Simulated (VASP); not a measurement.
# Sn8HO16 (a cell with a defect) in VASP: notebook

The runs below take Sn8HO16 (a cell with a defect) through single point, with HSE06.

Program: VASP 6.6.1. These are calculated values, not measurements. Logs are shortened: lines on timing, memory, paths and dates and some standing lists are left out, and cuts for length are marked.

### Step 1. The cell of the first run

The cell holds a defect, 25 atoms: a = 6.826 Å, b = 6.826 Å, c = 6.477 Å, α = 90.00°, β = 90.00°, γ = 90.00°.

### Step 2. Single point, HSE06

Contents of POSCAR:

```
Sn8HO16
1.0
    4.8269178400      4.8269178400      0.0000000000
   -4.8269178400      4.8269178400      0.0000000000
    0.0000000000      0.0000000000      6.4765704700
Sn O H
8 16 1
Direct
   -0.0067606390      0.0024720460     -0.0006211990
    0.5008873730      0.5085000530     -0.0089568330
    0.0039643090      0.5084313140      0.2502677540
    0.4904688150     -0.0216705890      0.2502676760
   -0.0067606270      0.0024697150      0.5011583980
    0.5008878680      0.5085051060      0.5094960110
    0.0008974050      0.5015069480      0.7502683120
    0.4939529690      0.0064338940      0.7502682160
    0.3025384700      0.0094444730      0.0035741500
    0.8073002690      0.5080989660      0.0006862210
    0.0052701910      0.8128403370      0.2502671200
    0.5439074320      0.2993537960      0.2502684680
    0.1961623800      0.4935254580      0.0022766460
    0.6842421670     -0.0071526740      0.0015870520
   -0.0293820170      0.1986669750      0.2502687100
    0.4901481930      0.6785817900      0.2502676030
    0.3025386290      0.0094414310      0.4969627550
    0.8072996830      0.5081006260      0.4998502300
    0.0032372780      0.8085783220      0.7502693110
    0.5026595630      0.3137083480      0.7502674660
    0.1961620760      0.4935304020      0.4982605100
    0.6842414920     -0.0071559820      0.4989487390
   -0.0078936460      0.1943131060      0.7502684240
    0.4912887790      0.7005984050      0.7502709700
    0.6421851800      0.2853736020      0.2502696160
```

Contents of INCAR.step1:

```
PREC = Accurate
ENCUT = 520
EDIFF = 1E-5
ISMEAR = -1
SIGMA = 0.01
LREAL = Auto
LASPH = True
NELM = 100
ALGO = Normal
ISIF = 2
LWAVE = True
LCHARG = False
NBANDS = 122
GGA = PE
NELECT = 208.0
LUSENCCL = False
```

Contents of INCAR.step2:

```
PREC = Accurate
ENCUT = 520
EDIFF = 1E-7
ISMEAR = -1
SIGMA = 0.01
LREAL = Auto
LASPH = True
NELM = 100
ALGO = Normal
ISIF = 2
LWAVE = False
LCHARG = False
GGA = PE
LHFCALC = True
HFSCREEN = 0.2079
PRECFOCK = Fast
NBANDS = 122
ISTART = 1
NELECT = 208.0
LUSENCCL = False
```

Contents of KPOINTS:

```
Automatic mesh
0
Gamma
  1 1 1
```

Potentials or basis: VASP PAW PBE potentials, release 64 (Sn_d, O, H).

Command:

```sh
cat potpaw_PBE.64/Sn_d/POTCAR potpaw_PBE.64/O/POTCAR potpaw_PBE.64/H/POTCAR > POTCAR
cp INCAR.step1 INCAR
mpirun -np 1 vasp_gam > vasp.out
cp INCAR.step2 INCAR
mpirun -np 1 vasp_gam > vasp.out
```

OUTCAR:

```text
PREC = Accurate
   ENCUT = 520
   EDIFF = 1E-7
   ISMEAR = -1
   LREAL = Auto
   LASPH = True
   NELM = 100
   ISIF = 2
   GGA = PE
   LHFCALC = True
   HFSCREEN = 0.2079
   PRECFOCK = Fast
   ISTART = 1
   NELECT = 208.0

 ion  position               nearest neighbor table
   1  0.993  0.002  0.999-  23 2.08  11 2.08  19 2.09  14 2.11  15 2.11   9 2.11   5 3.23   5 3.25
                             3 3.74
   2  0.501  0.509  0.991-  24 2.04  16 2.04  20 2.05  13 2.08  10 2.09  12 2.22   6 3.12   6 3.36
                             4 3.62   8 3.74   7 3.75   7 3.75
   3  0.004  0.508  0.250-  13 2.08  21 2.08  11 2.08  10 2.10  18 2.10  15 2.13   7 3.24   7 3.24
                             5 3.74   1 3.74
   4  0.490  0.978  0.250-  16 2.05   9 2.06  17 2.06  22 2.09  14 2.09  12 2.22   8 3.24   8 3.24
                             6 3.62   2 3.62
   5  0.993  0.002  0.501-  23 2.08  11 2.08  19 2.09  22 2.11  15 2.11  17 2.11   1 3.23   1 3.25
                             3 3.74
   6  0.501  0.509  0.509-  24 2.04  16 2.04  20 2.05  21 2.08  18 2.09  12 2.22   2 3.12   2 3.36
                             4 3.62   8 3.74   7 3.75   7 3.75
   7  0.001  0.502  0.750-  10 2.09  18 2.09  19 2.10  23 2.10  21 2.11  13 2.11   3 3.24   3 3.24
                             6 3.75   2 3.75   6 3.75   2 3.75
   8  0.494  0.006  0.750-  14 2.08  22 2.08  24 2.09  17 2.10   9 2.10  20 2.10   4 3.24   4 3.24
                             6 3.74   2 3.74
   9  0.303  0.009  0.004-   4 2.06   8 2.10   1 2.11
  10  0.807  0.508  0.001-   7 2.09   2 2.09   3 2.10
  11  0.005  0.813  0.250-   3 2.08   1 2.08   5 2.08
  12  0.544  0.299  0.250-  25 0.68   4 2.22   2 2.22   6 2.22
  13  0.196  0.494  0.002-   3 2.08   2 2.08   7 2.11
  14  0.684  0.993  0.002-   8 2.08   4 2.09   1 2.11
  15  0.971  0.199  0.250-   1 2.11   5 2.11   3 2.13
  16  0.490  0.679  0.250-   2 2.04   6 2.04   4 2.05
  17  0.303  0.009  0.497-   4 2.06   8 2.10   5 2.11
  18  0.807  0.508  0.500-   7 2.09   6 2.09   3 2.10
  19  0.003  0.809  0.750-   5 2.09   1 2.09   7 2.10
  20  0.503  0.314  0.750-   2 2.05   6 2.05   8 2.10
  21  0.196  0.494  0.498-   3 2.08   6 2.08   7 2.11
  22  0.684  0.993  0.499-   8 2.08   4 2.09   5 2.11
  23  0.992  0.194  0.750-   1 2.08   5 2.08   7 2.10
  24  0.491  0.701  0.750-   6 2.04   2 2.04   8 2.09
  25  0.642  0.285  0.250-  12 0.68

 -----------------------------------------------------------------------------
|                                                                             |
|           W    W    AA    RRRRR   N    N  II  N    N   GGGG   !!!           |
|           W    W   A  A   R    R  NN   N  II  NN   N  G    G  !!!           |
|           W    W  A    A  R    R  N N  N  II  N N  N  G       !!!           |
|           W WW W  AAAAAA  RRRRR   N  N N  II  N  N N  G  GGG   !            |
|           WW  WW  A    A  R   R   N   NN  II  N   NN  G    G                |
|           W    W  A    A  R    R  N    N  II  N    N   GGGG   !!!           |
|                                                                             |
|     The distance between some ions is very small. Please check the          |
|     nearest-neighbor list in the OUTCAR file.                               |
|     I HOPE YOU KNOW WHAT YOU ARE DOING!                                     |
|                                                                             |
 -----------------------------------------------------------------------------

  LATTYP: Found a simple tetragonal cell.
 ALAT       =     6.8262926738
 C/A-ratio  =     0.9487683549

  Lattice vectors:

 A1 = (   4.8269178400,   4.8269178400,   0.0000000000)
 A2 = (  -4.8269178400,   4.8269178400,   0.0000000000)
 A3 = (   0.0000000000,   0.0000000000,   6.4765704700)

Analysis of symmetry for initial positions (statically):
=====================================================================
 Subroutine PRICEL returns:
 Original cell was already a primitive cell.

 Routine SETGRP: Setting up the symmetry group for a
 simple tetragonal supercell.

 Subroutine GETGRP returns: Found  2 space group operations
 (whereof  1 operations were pure point group operations)
 out of a pool of 16 trial point group operations.

The static configuration has the point symmetry C_1 .
 The point group associated with its full space group is C_1h.

Analysis of symmetry for dynamics (positions and initial velocities):
=====================================================================
 Subroutine PRICEL returns:
 Original cell was already a primitive cell.
[... 96 lines left out ...]
    -0.103585770  0.103585770  0.000000000     0.000000000  1.000000000  0.000000000
     0.000000000 -0.000000000  0.154402705     0.000000000  0.000000000  1.000000000

  Length of vectors
     0.146492400  0.146492400  0.154402705

  Shift w.r.t. Gamma in fractional coordinates (k-lattice)
     0.000000000  0.000000000  0.000000000

 Subroutine IBZKPT returns following result:
 ===========================================

 Found      1 irreducible k-points:

 Following reciprocal coordinates:
            Coordinates               Weight
  0.000000  0.000000  0.000000      1.000000
   k-points           NKPTS =      1   k-points in BZ     NKDIM =      1   number of bands    NBANDS=    122
   number of dos      NEDOS =    301   number of ions     NIONS =     25
   total plane-waves  NPLWV = 139968
   dimension x,y,z NGX =    54 NGY =   54 NGZ =   48
   dimension x,y,z NGXF=   108 NGYF=  108 NGZF=   96
   ions per type =               8  16   1
   NGX,Y,Z   is equivalent  to a cutoff of  13.15, 13.15, 12.32 a.u.
   NGXF,Y,Z  is equivalent  to a cutoff of  26.30, 26.30, 24.64 a.u.
 SYSTEM =  unknown system
   PREC   = accura    normal or accurate (medium, high low for compatibility)
   ISTART =      1    job   : 0-new  1-cont  2-samecut
   ICHARG =      0    charge: 1-file 2-atom 10-const
   ISPIN  =      1    spin polarized calculation?
   LNONCOLLINEAR =      F non collinear calculations
   LSORBIT =      F    spin-orbit coupling
   LASPH  =      T    aspherical Exc in radial PAW
   ENCUT  =  520.0 eV  38.22 Ry    6.18 a.u.  12.69 12.69 12.04*2*pi/ulx,y,z
   NELM   =    100;   NELMIN=  2; NELMDL=  0     # of ELM steps
   EDIFF  = 0.1E-06   stopping-criterion for ELM
   LREAL  =      T    real-space projection
   EDIFFG = 0.1E-05   stopping-criterion for IOM
   NSW    =      0    number of steps for IOM
   IBRION =     -1    ionic relax: 0-MD 1-quasi-New 2-CG
   NFREE  =      0    steps in history (QN), initial steepest desc. (CG)
   ISIF   =      2    stress and relaxation
   ISYM   =      3    0-nonsym 1-usesym 2-fastsym
   POTIM  = 0.5000    time-step for ionic-motion
   TEBEG  =    0.0;   TEEND  =   0.0 temperature during run
   PSTRESS=    0.0 pullay stress
   NELECT =     208.0000    total number of electrons
   NUPDOWN=      -1.0000    fix difference up-down
   EMIN   =  10.00;   EMAX   =-10.00  energy-range for DOS
   EFERMI =   0.00;   METHOD = LEGACY
   ISMEAR =    -1;   SIGMA  =   0.01  broadening in eV -4-tet -1-fermi 0-gaus
   EFERMI_NEDOS =   21; number of points for ismear=-14 and -15
   IALGO  =     38    algorithm
   IMIX   =      1    mixing-type and parameters
     AMIX     =   0.40;   BMIX     =  1.00
     AMIX_MAG =   1.60;   BMIX_MAG =  1.00
  volume/ion in A,a.u.               =      12.07        81.47
  Fermi-wavevector in a.u.,A,eV,Ry     =   1.446076  2.732686 28.451611  2.091134
  Thomas-Fermi vector in A             =   2.564185
   LORBIT       =      0    0 simple, 1 ext, 2 COOP (PROOUT), +10 PAW based schemes
   GGA     = PE    functional components
   LHFCALC =     T    Hartree Fock is set to
   PRECFOCK=fast      Normal, Fast or Accurate (Low or Medium for compatibility)
   ENCUT4O =  -1.0   cutoff for four orbital integrals eV
   NKREDX  =     1    reduce k-point grid by
   NKREDY  =     1    reduce k-point grid by
   NKREDZ  =     1    reduce k-point grid by
   AEXX    =    0.2500 exact exchange contribution
   HFSCREEN=    0.2079 screening length (either q_TF or 0.3 A-1)
   HFSCREENC=   0.2079 screening length for correlation (either q_TF or 0.3 A-1)
   ENCUTFOCK=  -1.0 apply spherical cutoff to Coloumb kernel
   IVDW    =     0    specifies the selected vdW correction
   LEPSILON=     F    determine dielectric tensor
   LRPA    =     F    only Hartree local field effects (RPA)
 non-spin polarized calculation
  energy-cutoff  :      520.00
  volume of cell :      301.80
 maximum number of plane-waves:      4057
 NGX is ok and might be reduce to    50
  NGX = 28; NGY = 28; NGZ = 28

 number of electron     208.0000018 magnetization

 Free energy of the ion-electron system (eV)
  ---------------------------------------------------
  ext. energy  EPLUGINS =         0.00000000
  ---------------------------------------------------
  free energy    TOTEN  =      -194.17044814 eV

  energy without entropy =     -194.17044814  energy(sigma->0) =     -194.17044814

 E-fermi :   4.6058     XC(G=0):  -8.9646

 val. band max:        4.2701799284   @ k =   0.0000   0.0000   0.0000
 cond. band min:       6.8168766596   @ k =   0.0000   0.0000   0.0000
 fundamental gap:      2.5466967313
 Fermi energy:         4.6058332109

 k-point     1 :       0.0000    0.0000    0.0000
  band No.  band energies     occupation
      1     -20.3892      2.00000
      2     -18.4363      2.00000
      3     -18.0540      2.00000
      4     -17.9210      2.00000
      5     -17.8505      2.00000
      6     -17.7784      2.00000
[... 108 lines left out ...]
    115      13.2475      0.00000
    116      13.4158      0.00000
 [bands above 116 left out]

------------------------ aborting loop because EDIFF is reached ----------------------------------------

  FORCE on cell =-STRESS in cart. coord.  units (eV):
  Direction    XX          YY          ZZ          XY          YZ          ZX
  --------------------------------------------------------------------------------------
  -------------------------------------------------------------------------------------
  Total       -4.8184365    -11.1777924    -30.9705740     11.9574231      0.0000000      0.0000000
  in kB      -25.5800754    -59.3405706   -164.4163237     63.4794676      0.0000000      0.0000000
  external PRESSURE =     -83.1123232 kB  Pullay stress =       0.0000000 kB

 VOLUME and BASIS-vectors are now :
 -----------------------------------------------------------------------------
  energy-cutoff  :      520.00
  volume of cell :      301.80
      direct lattice vectors                 reciprocal lattice vectors
     4.826917840  4.826917840  0.000000000     0.103585770  0.103585770 -0.000000000
    -4.826917840  4.826917840  0.000000000    -0.103585770  0.103585770  0.000000000
     0.000000000  0.000000000  6.476570470     0.000000000 -0.000000000  0.154402705

 POSITION                                       TOTAL-FORCE (eV/Angst)
 -----------------------------------------------------------------------------------
      4.78235      4.80622      6.47255        -0.120223      0.076524      0.145884
     -0.03675      4.87223      6.41856        -0.149180      0.095407     -0.172306
     -2.43502      2.47329      1.62088         0.056706     -0.305301     -0.000000
     -2.35486      7.08977      1.62088         0.121077     -0.217834     -0.000000
      4.78236      4.80621      3.24579        -0.120223      0.076524     -0.145884
     -0.03677      4.87226      3.29979        -0.149180      0.095407      0.172306
[... 17 lines left out ...]
     -1.01032      5.75314      4.85918        -0.029198      0.018718     -0.000000
      1.72230      4.47725      1.62089        40.095285     30.424609     -0.000000
 -----------------------------------------------------------------------------------
    total drift:                                0.006920      0.004257      0.000423

  FREE ENERGIE OF THE ION-ELECTRON SYSTEM (eV)
  ---------------------------------------------------
  free  energy   TOTEN  =      -194.1704481441 eV

  energy  without entropy=     -194.1704481441  energy(sigma->0) =     -194.17044814
```

Wall time 4.5 min (1 × NVIDIA H100 80GB with 1 thread of AMD EPYC 7R13 (Zen 3), shared host); peak memory 1.4 GiB.

Results:

| Property | Result |
| --- | --- |
| Free energy | -194.1704 eV |
| Largest force | 50.332 eV/Å |

Forces in eV/Å, atoms in the order of the input:
```
Sn   -0.120   0.077   0.146
Sn   -0.149   0.095  -0.172
Sn    0.057  -0.305   0.000
Sn    0.121  -0.218   0.000
Sn   -0.120   0.077  -0.146
Sn   -0.149   0.095   0.172
Sn    0.001  -0.037   0.000
Sn    0.030  -0.038   0.000
O     0.012   0.037   0.004
O    -0.074  -0.069   0.017
O     0.068  -0.055   0.000
O   -40.101 -30.173   0.000
O     0.066   0.062  -0.004
O    -0.054  -0.017   0.031
O     0.247   0.127   0.000
O     0.124  -0.107   0.000
O     0.012   0.037  -0.004
O    -0.074  -0.069  -0.017
O     0.033  -0.019   0.000
O     0.018  -0.019   0.000
O     0.066   0.062   0.004
O    -0.054  -0.017  -0.031
O    -0.024   0.030   0.000
O    -0.029   0.019   0.000
H    40.095  30.425   0.000
```

Caveat: the k points lie up to 0.97 Å⁻¹ apart; the cell carries a net charge on a neutralising background, which shifts energy and pressure; the cell is charged against a uniform background, so pressure and absolute levels hang on convention; atoms lie so close that the PAW spheres overlap strongly, which falsifies energies and pressures; the PAW data sets were made with another functional, which shifts forces and pressure a little; spin-orbit coupling is left out, which moves the levels of the heavy elements.

(Continued in part 2 of 2.)
